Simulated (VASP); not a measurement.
Here is a VASP 6.6.1 calculation.

The input INCAR:

```
  ALGO = Normal
  EDIFF = 1E-6
  ENCUT = 600
  GGA = PS
  GGA_COMPAT = False
  ISIF = 2
  ISMEAR = -1
  LASPH = True
  LCHARG = False
  LREAL = False
  LWAVE = False
  NBANDS = 27
  NELM = 120
  PREC = Accurate
  SIGMA = 0.1
```

File KPOINTS:

```
k-points
0
Gamma
  4 4 4
```

File POSCAR:

```
TlIO3
1.0
    4.2035143574      0.0000000000      0.0000000000
    0.0000000000      4.2035143574      0.0000000000
    0.0000000000      0.0000000000      4.2035143574
Tl I O
1 1 3
Direct
    0.0000000000      0.0000000000      0.0000000000
    0.5000000000      0.5000000000      0.5000000000
    0.5000000000      0.0000000000      0.5000000000
    0.5000000000      0.5000000000      0.0000000000
    0.0000000000      0.5000000000      0.5000000000
```

Potentials or basis: VASP PAW PBE potentials, release 64 (Tl_d, I, O).

Launch:

```console
$ cat potpaw_PBE.64/Tl_d/POTCAR potpaw_PBE.64/I/POTCAR potpaw_PBE.64/O/POTCAR > POTCAR
$ mpirun -np 1 vasp_std > vasp.out
```

Q: What does it give for the band gap on the k mesh?

A: Zero (bands 19 and 20 overlap by 0.52 eV).

Q: What does it give for the pressure?

A: -0.5 GPa.

Caveat: the k points lie up to 0.37 Å⁻¹ apart, too coarse for converged energies and pressures of a metal; the PAW data sets were made with another functional, which shifts forces and pressure a little; spin-orbit coupling is left out, which moves the levels of the heavy elements.

Time and hardware: the PBEsol single point behind this (5 atoms in its input) took 26 s of wall time on one MPI rank of Intel Xeon (Emerald Rapids). The host was shared with other jobs, which can slow a run.
